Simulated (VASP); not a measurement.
# ScIn3 (Pm-3m) in VASP: single point with PBEsol

Aim: the single point of ScIn3 with PBEsol.

Program: VASP 6.6.1. These are calculated values, not measurements. Logs are shortened: lines on timing, memory, paths and dates and some standing lists are left out, and cuts for length are marked.

## Step 1: The cell of the first run

The structure is cubic, space group Pm-3m (No. 221). Conventional cell: a = 4.460 Å, b = 4.460 Å, c = 4.460 Å, α = 90.00°, β = 90.00°, γ = 90.00°. Within 4.1 Å of Sc (site symmetry m-3m) lie 12 In at 3.15 Å. Within 4.1 Å of In (site symmetry 4/mmm) lie 4 Sc at 3.15 Å and 8 In at 3.15 Å.

## Step 2: Single point, PBEsol

INCAR

```
  PREC = Accurate
  ENCUT = 500
  EDIFF = 1E-6
  ISMEAR = -1
  SIGMA = 0.15
  LREAL = False
  LASPH = True
  NELM = 120
  ALGO = Normal
  ISIF = 2
  LWAVE = False
  LCHARG = True
  GGA = PS
  LELF = True
  LVHAR = True
  NBANDS = 33
  GGA_COMPAT = False
```

KPOINTS

```
regular mesh
0
Gamma
  5 5 5
```

POSCAR

```
ScIn3
1.0
    4.4600000000      0.0000000000      0.0000000000
    0.0000000000      4.4600000000      0.0000000000
    0.0000000000      0.0000000000      4.4600000000
Sc In
1 3
Direct
    0.0000000000      0.0000000000      0.0000000000
    0.0000000000      0.5000000000      0.5000000000
    0.5000000000      0.0000000000      0.5000000000
    0.5000000000      0.5000000000      0.0000000000
```

Potentials or basis: VASP PAW PBE potentials, release 64 (Sc_sv, In_d).

Started as:

```sh
$ cat potpaw_PBE.64/Sc_sv/POTCAR potpaw_PBE.64/In_d/POTCAR > POTCAR
$ mpirun -np 1 vasp_std > vasp.out
```

OUTCAR:

```text
PREC = Accurate
   ENCUT = 500
   EDIFF = 1E-6
   ISMEAR = -1
   LREAL = False
   LASPH = True
   NELM = 120
   ISIF = 2
   GGA = PS

 ion  position               nearest neighbor table
   1  0.000  0.000  0.000-   2 3.15   3 3.15   4 3.15   2 3.15   3 3.15   2 3.15   4 3.15   2 3.15
                             3 3.15   4 3.15   3 3.15   4 3.15
   2  0.000  0.500  0.500-   1 3.15   3 3.15   4 3.15   1 3.15   4 3.15   1 3.15   3 3.15   1 3.15
                             3 3.15   4 3.15   4 3.15   3 3.15
   3  0.500  0.000  0.500-   1 3.15   2 3.15   4 3.15   1 3.15   4 3.15   2 3.15   4 3.15   4 3.15
                             1 3.15   2 3.15   1 3.15   2 3.15
   4  0.500  0.500  0.000-   1 3.15   2 3.15   3 3.15   2 3.15   3 3.15   1 3.15   3 3.15   3 3.15
                             1 3.15   2 3.15   2 3.15   1 3.15

  LATTYP: Found a simple cubic cell.
 ALAT       =     4.4600000000

  Lattice vectors:

 A1 = (   4.4600000000,   0.0000000000,   0.0000000000)
 A2 = (   0.0000000000,   4.4600000000,   0.0000000000)
 A3 = (   0.0000000000,   0.0000000000,   4.4600000000)

Analysis of symmetry for initial positions (statically):
=====================================================================
 Subroutine PRICEL returns:
 Original cell was already a primitive cell.

 Routine SETGRP: Setting up the symmetry group for a
 simple cubic supercell.

 Subroutine GETGRP returns: Found 48 space group operations
 (whereof 48 operations were pure point group operations)
 out of a pool of 48 trial point group operations.

The static configuration has the point symmetry O_h .

Analysis of symmetry for dynamics (positions and initial velocities):
=====================================================================
 Subroutine PRICEL returns:
 Original cell was already a primitive cell.

 Routine SETGRP: Setting up the symmetry group for a
 simple cubic supercell.

 Subroutine GETGRP returns: Found 48 space group operations
 (whereof 48 operations were pure point group operations)
 out of a pool of 48 trial point group operations.

The dynamic configuration has the point symmetry O_h .

 Subroutine INISYM returns: Found 48 space group operations
 (whereof 48 operations are pure point group operations),
 and found     1 'primitive' translations

----------------------------------------------------------------------------------------

                                     Primitive cell

  volume of cell :      88.7165

  direct lattice vectors                    reciprocal lattice vectors
     4.460000000  0.000000000  0.000000000     0.224215247  0.000000000  0.000000000
     0.000000000  4.460000000  0.000000000     0.000000000  0.224215247  0.000000000
     0.000000000  0.000000000  4.460000000     0.000000000  0.000000000  0.224215247

  length of vectors
     4.460000000  4.460000000  4.460000000     0.224215247  0.224215247  0.224215247

  position of ions in fractional coordinates (direct lattice)
     0.000000000  0.000000000  0.000000000
     0.000000000  0.500000000  0.500000000
     0.500000000  0.000000000  0.500000000
     0.500000000  0.500000000  0.000000000

  ion indices of the primitive-cell ions
   primitive index   ion index
                 1           1
                 2           2
                 3           3
                 4           4

----------------------------------------------------------------------------------------

 KPOINTS: regular mesh

Automatic generation of k-mesh.
 Grid dimensions read from file:
 generate k-points for:    5    5    5

 Generating k-lattice:

  Cartesian coordinates                     Fractional coordinates (reciprocal lattice)
     0.044843049  0.000000000  0.000000000     0.200000000  0.000000000  0.000000000
     0.000000000  0.044843049  0.000000000     0.000000000  0.200000000  0.000000000
     0.000000000  0.000000000  0.044843049     0.000000000  0.000000000  0.200000000

  Length of vectors
     0.044843049  0.044843049  0.044843049

  Shift w.r.t. Gamma in fractional coordinates (k-lattice)
     0.000000000  0.000000000  0.000000000

 Subroutine IBZKPT returns following result:
 ===========================================

 Found     10 irreducible k-points:

 Following reciprocal coordinates:
            Coordinates               Weight
  0.000000  0.000000  0.000000      1.000000
  0.200000  0.000000  0.000000      6.000000
  0.400000  0.000000  0.000000      6.000000
  0.200000  0.200000  0.000000     12.000000
  0.400000  0.200000  0.000000     24.000000
  0.400000  0.400000  0.000000     12.000000
  0.200000  0.200000  0.200000      8.000000
  0.400000  0.200000  0.200000     24.000000
  0.400000  0.400000  0.200000     24.000000
  0.400000  0.400000  0.400000      8.000000
   k-points           NKPTS =     10   k-points in BZ     NKDIM =     10   number of bands    NBANDS=     33
   number of dos      NEDOS =    301   number of ions     NIONS =      4
   total plane-waves  NPLWV =  46656
   dimension x,y,z NGX =    36 NGY =   36 NGZ =   36
   dimension x,y,z NGXF=    72 NGYF=   72 NGZF=   72
   ions per type =               1   3
   NGX,Y,Z   is equivalent  to a cutoff of  13.42, 13.42, 13.42 a.u.
   NGXF,Y,Z  is equivalent  to a cutoff of  26.84, 26.84, 26.84 a.u.
 SYSTEM =  unknown system
   PREC   = accura    normal or accurate (medium, high low for compatibility)
   ISTART =      0    job   : 0-new  1-cont  2-samecut
   ICHARG =      2    charge: 1-file 2-atom 10-const
   ISPIN  =      1    spin polarized calculation?
   LNONCOLLINEAR =      F non collinear calculations
   LSORBIT =      F    spin-orbit coupling
   LASPH  =      T    aspherical Exc in radial PAW
   ENCUT  =  500.0 eV  36.75 Ry    6.06 a.u.   8.13  8.13  8.13*2*pi/ulx,y,z
   NELM   =    120;   NELMIN=  2; NELMDL= -5     # of ELM steps
   EDIFF  = 0.1E-05   stopping-criterion for ELM
   LREAL  =      F    real-space projection
   EDIFFG = 0.1E-04   stopping-criterion for IOM
   NSW    =      0    number of steps for IOM
   IBRION =     -1    ionic relax: 0-MD 1-quasi-New 2-CG
   NFREE  =      0    steps in history (QN), initial steepest desc. (CG)
   ISIF   =      2    stress and relaxation
   ISYM   =      2    0-nonsym 1-usesym 2-fastsym
   POTIM  = 0.5000    time-step for ionic-motion
   TEBEG  =    0.0;   TEEND  =   0.0 temperature during run
   PSTRESS=    0.0 pullay stress
   NELECT =      50.0000    total number of electrons
   NUPDOWN=      -1.0000    fix difference up-down
   EMIN   =  10.00;   EMAX   =-10.00  energy-range for DOS
   EFERMI =   0.00;   METHOD = LEGACY
   ISMEAR =    -1;   SIGMA  =   0.15  broadening in eV -4-tet -1-fermi 0-gaus
   EFERMI_NEDOS =   21; number of points for ismear=-14 and -15
   IALGO  =     38    algorithm
   IMIX   =      4    mixing-type and parameters
     AMIX     =   0.40;   BMIX     =  1.00
     AMIX_MAG =   1.60;   BMIX_MAG =  1.00
  volume/ion in A,a.u.               =      22.18       149.67
  Fermi-wavevector in a.u.,A,eV,Ry     =   1.352270  2.555419 24.880066  1.828633
  Thomas-Fermi vector in A             =   2.479622
   LORBIT       =      0    0 simple, 1 ext, 2 COOP (PROOUT), +10 PAW based schemes
   GGA     = PS    functional components
   LHFCALC =     F    Hartree Fock is set to
   AEXX    =    0.0000 exact exchange contribution
   IVDW    =     0    specifies the selected vdW correction
   LEPSILON=     F    determine dielectric tensor
   LRPA    =     F    only Hartree local field effects (RPA)
 non-spin polarized calculation
  energy-cutoff  :      500.00
  volume of cell :       88.72
 maximum number of plane-waves:      2301
 NGX is ok and might be reduce to    36
   NGX = 17   NGY = 17   NGZ = 17

 number of electron      50.0000012 magnetization

 Free energy of the ion-electron system (eV)
  ---------------------------------------------------
  ext. energy  EPLUGINS =         0.00000000
  ---------------------------------------------------
  free energy    TOTEN  =       -17.11641747 eV

  energy without entropy =      -16.97154334  energy(sigma->0) =      -17.04398040

 E-fermi :   8.1340     XC(G=0): -11.0184

 val. band max:        7.9498043652   @ k =   0.4000   0.0000   0.0000
 cond. band min:       8.2419009234   @ k =   0.2000   0.2000   0.0000
 fundamental gap:      0.2920965582
 Fermi energy:         8.1340119401

 k-point     1 :       0.0000    0.0000    0.0000
  band No.  band energies     occupation
      1     -41.4790      2.00000
      2     -20.2214      2.00000
      3     -20.2214      2.00000
      4     -20.2214      2.00000
      5      -6.7829      2.00000
      6      -6.7628      2.00000
[... 25 lines left out ...]
     32      12.6842      0.00000
     33      12.6842      0.00000

 k-point     2 :       0.2000    0.0000    0.0000
  band No.  band energies     occupation
      1     -41.4789      2.00000
      2     -20.2253      2.00000
      3     -20.2215      2.00000
      4     -20.2215      2.00000
      5      -6.7489      2.00000
      6      -6.7308      2.00000
[... 25 lines left out ...]
     32      12.6288      0.00000
     33      12.6289      0.00000

 k-point     3 :       0.4000    0.0000    0.0000
  band No.  band energies     occupation
      1     -41.4787      2.00000
      2     -20.2317      2.00000
      3     -20.2218      2.00000
      4     -20.2218      2.00000
      5      -6.7243      2.00000
      6      -6.6204      2.00000
[... 25 lines left out ...]
     32      11.5420      0.00000
     33      11.6664      0.00000

 k-point     4 :       0.2000    0.2000    0.0000
  band No.  band energies     occupation
      1     -41.4787      2.00000
      2     -20.2257      2.00000
      3     -20.2247      2.00000
      4     -20.2217      2.00000
      5      -6.7069      2.00000
      6      -6.7017      2.00000
[... 25 lines left out ...]
     32      12.8061      0.00000
     33      13.1096      0.00000

 k-point     5 :       0.4000    0.2000    0.0000
  band No.  band energies     occupation
      1     -41.4786      2.00000
      2     -20.2311      2.00000
      3     -20.2250      2.00000
      4     -20.2219      2.00000
      5      -6.6716      2.00000
      6      -6.6070      2.00000
[... 25 lines left out ...]
     32      12.0705      0.00000
     33      13.1821      0.00000

 k-point     6 :       0.4000    0.4000    0.0000
  band No.  band energies     occupation
      1     -41.4784      2.00000
      2     -20.2304      2.00000
      3     -20.2300      2.00000
      4     -20.2220      2.00000
      5      -6.5840      2.00000
      6      -6.5603      2.00000
[... 25 lines left out ...]
     32      12.4770      0.00000
     33      12.6631      0.00000

 k-point     7 :       0.2000    0.2000    0.2000
  band No.  band energies     occupation
      1     -41.4786      2.00000
      2     -20.2261      2.00000
      3     -20.2245      2.00000
      4     -20.2245      2.00000
      5      -6.7120      2.00000
      6      -6.6387      2.00000
[... 25 lines left out ...]
     32      12.8126      0.00000
     33      12.8127      0.00000

 k-point     8 :       0.4000    0.2000    0.2000
  band No.  band energies     occupation
      1     -41.4785      2.00000
      2     -20.2306      2.00000
      3     -20.2253      2.00000
      4     -20.2243      2.00000
      5      -6.6633      2.00000
      6      -6.5814      2.00000
[... 25 lines left out ...]
     32      12.4326      0.00000
     33      13.1656      0.00000

 k-point     9 :       0.4000    0.4000    0.2000
  band No.  band energies     occupation
      1     -41.4783      2.00000
      2     -20.2298      2.00000
      3     -20.2294      2.00000
      4     -20.2245      2.00000
      5      -6.6179      2.00000
      6      -6.5577      2.00000
[... 25 lines left out ...]
     32      12.3036      0.00000
     33      13.4413      0.00000

 k-point    10 :       0.4000    0.4000    0.4000
  band No.  band energies     occupation
      1     -41.4782      2.00000
      2     -20.2289      2.00000
      3     -20.2284      2.00000
      4     -20.2284      2.00000
      5      -6.6329      2.00000
      6      -6.5840      2.00000
[... 25 lines left out ...]
     32      11.2844      0.00000
     33      16.3328      0.00000

------------------------ aborting loop because EDIFF is reached ----------------------------------------

  FORCE on cell =-STRESS in cart. coord.  units (eV):
  Direction    XX          YY          ZZ          XY          YZ          ZX
  --------------------------------------------------------------------------------------
  -------------------------------------------------------------------------------------
  Total       -0.1078476     -0.1078476     -0.1078476      0.0000000      0.0000000      0.0000000
  in kB       -1.9476753     -1.9476753     -1.9476753      0.0000000      0.0000000      0.0000000
  external PRESSURE =      -1.9476753 kB  Pullay stress =       0.0000000 kB

 VOLUME and BASIS-vectors are now :
 -----------------------------------------------------------------------------
  energy-cutoff  :      500.00
  volume of cell :       88.72
      direct lattice vectors                 reciprocal lattice vectors
     4.460000000  0.000000000  0.000000000     0.224215247  0.000000000  0.000000000
     0.000000000  4.460000000  0.000000000     0.000000000  0.224215247  0.000000000
     0.000000000  0.000000000  4.460000000     0.000000000  0.000000000  0.224215247

 POSITION                                       TOTAL-FORCE (eV/Angst)
 -----------------------------------------------------------------------------------
      0.00000      0.00000      0.00000         0.000000      0.000000      0.000000
      0.00000      2.23000      2.23000         0.000000      0.000000      0.000000
      2.23000      0.00000      2.23000         0.000000      0.000000      0.000000
      2.23000      2.23000      0.00000         0.000000      0.000000      0.000000
 -----------------------------------------------------------------------------------
    total drift:                                0.000000      0.000000      0.000000

  FREE ENERGIE OF THE ION-ELECTRON SYSTEM (eV)
  ---------------------------------------------------
  free  energy   TOTEN  =       -17.1164174670 eV

  energy  without entropy=      -16.9715433373  energy(sigma->0) =      -17.04398040
```

It took 26 s on 1 thread of Intel Xeon 8481C, shared host; peak memory 0.21 GiB.

What came out:

| Property | Result |
| --- | --- |
| Free energy | -17.1164 eV |
| Pressure | -0.2 GPa |
| Band gap on the k mesh | zero (bands 25 and 26 overlap by 2.17 eV) |

Caveat: the PAW data sets were made with another functional, which shifts forces and pressure a little; spin-orbit coupling is left out, which moves the levels of the heavy elements.

The gap in the log of VASP goes by the Fermi energy; the results here count the filled bands.